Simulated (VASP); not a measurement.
Input of a VASP 6.6.1 run:

File INCAR:

```
SYSTEM = TiTc
PREC     = Accurate       ! precision mode
ENCUT    = 520            ! plane-wave cutoff, eV
EDIFF    = 1E-8           ! SCF threshold, eV
ISMEAR   = -1             ! smearing method
SIGMA    = 0.08           ! smearing width, eV
LREAL    = .False.        ! projectors in reciprocal space
LASPH    = .True.         ! aspherical terms in the spheres
NELM     = 80             ! most SCF steps
ALGO     = Normal         ! electronic algorithm
ISIF     = 2              ! what is computed and relaxed
LWAVE    = .False.        ! write WAVECAR
LCHARG   = .False.        ! write CHGCAR
GGA      = PS             ! functional
LEFG     = .True.       
NBANDS   = 20             ! bands
```

The input KPOINTS:

```
regular mesh
0
Gamma
  12 12 12
  0 0 0
```

File POSCAR:

```
TiTc
1.0
    3.0995985845      0.0000000000      0.0000000000
    0.0000000000      3.0995985845      0.0000000000
    0.0000000000      0.0000000000      3.0995985845
Ti Tc
1 1
Direct
    0.5000000000      0.5000000000      0.5000000000
    0.0000000000      0.0000000000      0.0000000000
```

Potentials or basis: VASP PAW PBE potentials, release 64 (Ti_sv, Tc_pv).

The run is started by

```sh
$ cat potpaw_PBE.64/Ti_sv/POTCAR potpaw_PBE.64/Tc_pv/POTCAR > POTCAR
$ mpirun -np 1 vasp_std > vasp.out
```

Problem. What does it give for the pressure?

Solution. -6.5 GPa.

Caveat: without QUAD_EFG the Cq values of the log hold for a quadrupole moment of 1 mb, not for the nuclei; the PAW data sets were made with another functional, which shifts forces and pressure a little.

Cost: the VASP run behind this (2 atoms in its input) took 14 s (wall time) on one MPI rank of Intel Xeon 6975P-C (Granite Rapids). The host was shared, so the time is rough.
